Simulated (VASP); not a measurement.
# BaEuS2 (P4/mmm) in VASP: notebook, part 2 of 2

VASP 6.6.1. The steps go on from the part before.

### Step 3. Single point, LDA, collinear spin, ferromagnetic start

Contents of INCAR:

```
SYSTEM = BaEuS2
ALGO     = Normal         ! electronic algorithm
EDIFF    = 1E-6           ! SCF threshold, eV
ENCUT    = 600            ! plane-wave cutoff, eV
GGA      = CA             ! functional
GGA_COMPAT= .FALSE.      
ISIF     = 2              ! what is computed and relaxed
ISMEAR   = 0              ! smearing method
ISPIN    = 2              ! spin polarisation
LASPH    = .TRUE.         ! aspherical terms in the spheres
LCHARG   = .FALSE.        ! write CHGCAR
LMAXMIX  = 6              ! l up to which the mixer works
LORBIT   = 11             ! projections on sites
LREAL    = .FALSE.        ! projectors in reciprocal space
LWAVE    = .FALSE.        ! write WAVECAR
MAGMOM   = 0 7 0 0        ! initial moments
NBANDS   = 32             ! bands
NELM     = 200            ! most SCF steps
PREC     = Accurate       ! precision mode
SIGMA    = 0.05           ! smearing width, eV
```

Contents of KPOINTS:

```
k-points
0
G
  4 4 3
  0 0 0
```

Contents of POSCAR:

```
BaEuS2
1.0
    4.4219981100      0.0000000000      0.0000000000
    0.0000000000      4.4219981100      0.0000000000
    0.0000000000      0.0000000000      6.2552101500
Ba Eu S
1 1 2
Direct
    0.0000000000      0.0000000000      0.0000000000
    0.5000000000      0.5000000000      0.5000000000
    0.0000000000      0.0000000000      0.5000000000
    0.5000000000      0.5000000000      0.0000000000
```

Potentials or basis: VASP PAW PBE potentials, release 64 (Ba_sv, Eu, S).

Command:

```console
$ cat potpaw_PBE.64/Ba_sv/POTCAR potpaw_PBE.64/Eu/POTCAR potpaw_PBE.64/S/POTCAR > POTCAR
$ mpirun -np 1 vasp_std > vasp.out
```

OUTCAR:

```text
SYSTEM = BaEuS2
   EDIFF = 1E-6
   ENCUT = 600
   GGA = CA
   ISIF = 2
   ISMEAR = 0
   ISPIN = 2
   LASPH = .TRUE.
   LORBIT = 11
   LREAL = .FALSE.
   NELM = 200
   PREC = Accurate

 ion  position               nearest neighbor table
   1  0.000  0.000  0.000-   4 3.13   4 3.13   4 3.13   4 3.13   3 3.13   3 3.13
   2  0.500  0.500  0.500-   3 3.13   3 3.13   3 3.13   3 3.13   4 3.13   4 3.13
   3  0.000  0.000  0.500-   2 3.13   2 3.13   2 3.13   2 3.13   1 3.13   1 3.13
   4  0.500  0.500  0.000-   1 3.13   1 3.13   1 3.13   1 3.13   2 3.13   2 3.13

  LATTYP: Found a simple tetragonal cell.
 ALAT       =     4.4219981100
 C/A-ratio  =     1.4145664458

  Lattice vectors:

 A1 = (   4.4219981100,   0.0000000000,   0.0000000000)
 A2 = (   0.0000000000,   4.4219981100,   0.0000000000)
 A3 = (   0.0000000000,   0.0000000000,   6.2552101500)

[... 1010 lines left out ...]

  FORCE on cell =-STRESS in cart. coord.  units (eV):
  Direction    XX          YY          ZZ          XY          YZ          ZX
  --------------------------------------------------------------------------------------
  -------------------------------------------------------------------------------------
  Total       -3.5977300     -3.5977300     -3.5855927      0.0000000     -0.0000000      0.0000000
  in kB      -47.1259527    -47.1259527    -46.9669680      0.0000000     -0.0000000      0.0000000
  external PRESSURE =     -47.0729578 kB  Pullay stress =       0.0000000 kB

 VOLUME and BASIS-vectors are now :
 -----------------------------------------------------------------------------
  energy-cutoff  :      600.00
  volume of cell :      122.31
      direct lattice vectors                 reciprocal lattice vectors
     4.421998110  0.000000000  0.000000000     0.226142114  0.000000000  0.000000000
     0.000000000  4.421998110  0.000000000     0.000000000  0.226142114  0.000000000
     0.000000000  0.000000000  6.255210150     0.000000000  0.000000000  0.159866731

 POSITION                                       TOTAL-FORCE (eV/Angst)
 -----------------------------------------------------------------------------------
      0.00000      0.00000      0.00000         0.000000      0.000000      0.000000
      2.21100      2.21100      3.12761         0.000000      0.000000      0.000000
      0.00000      0.00000      3.12761         0.000000      0.000000      0.000000
      2.21100      2.21100      0.00000         0.000000      0.000000      0.000000
 -----------------------------------------------------------------------------------
    total drift:                                0.000000      0.000000      0.000000

  FREE ENERGIE OF THE ION-ELECTRON SYSTEM (eV)
  ---------------------------------------------------
  free  energy   TOTEN  =       -31.2941292758 eV

  energy  without entropy=      -31.2909575596  energy(sigma->0) =      -31.29254342

 total charge

# of ion       s       p       d       f       tot
--------------------------------------------------
    1        2.008   5.592   0.324   0.000   7.924
    2        2.017   5.691   0.232   6.701  14.641
    3        1.310   2.368   0.000   0.000   3.678
    4        1.312   2.388   0.000   0.000   3.700
--------------------------------------------------
tot          6.647  16.039   0.556   6.701  29.944

 magnetization (x)

# of ion       s       p       d       f       tot
--------------------------------------------------
    1       -0.000   0.000   0.018   0.000   0.018
    2       -0.010  -0.090   0.052   6.679   6.631
    3       -0.003  -0.035   0.000   0.000  -0.038
    4       -0.002  -0.018   0.000   0.000  -0.020
--------------------------------------------------
tot         -0.014  -0.144   0.070   6.679   6.591
```

stdout:

```text
POSCAR found type information on POSCAR BaEuS
 POSCAR found :  3 types and       4 ions
 scaLAPACK will be used
 -----------------------------------------------------------------------------
|                                                                             |
|                                                                             |
|     You enforced a specific xc type in the INCAR file but a different       |
|     I HOPE YOU KNOW WHAT YOU ARE DOING!                                     |
|                                                                             |
 -----------------------------------------------------------------------------

 LDA part: xc-table for (Slater(with rela. corr.)+CA(PZ))
 , standard interpolation
 POSCAR, INCAR and KPOINTS ok, starting setup
 FFT: planning ... GRIDC
 FFT: planning ... GRID_SOFT
 FFT: planning ... GRID
 WAVECAR not read
 entering main loop
```

It took 2.3 min on 1 thread of Intel Xeon (Emerald Rapids), shared host; peak memory 0.3 GiB.

Results:

| Quantity | Value |
| --- | --- |
| Free energy | -31.2941 eV |
| Pressure | -4.7 GPa |
| Band gap on the k mesh | zero (filled and empty bands overlap) |
| Net moment | 6.99 μB per cell |
| Site moments | Ba +0.02; Eu +6.63; S -0.04, -0.02 μB |
| Valence electrons inside the program's atomic spheres | Ba 7.92; Eu 14.64; S 3.68, 3.70 |

Caveat: the cell stands under tension; the PAW data sets were made with another functional, which shifts forces and pressure a little; spin-orbit coupling is left out, which moves the levels of the heavy elements; a cell with one magnetic atom can't hold antiferromagnetic order, which such compounds often take; semilocal functionals describe open f shells poorly, which spoils levels, moments and volumes. With open d or f shells a metallic result of LDA can be an artefact of self-interaction; +U or a hybrid may open a gap.
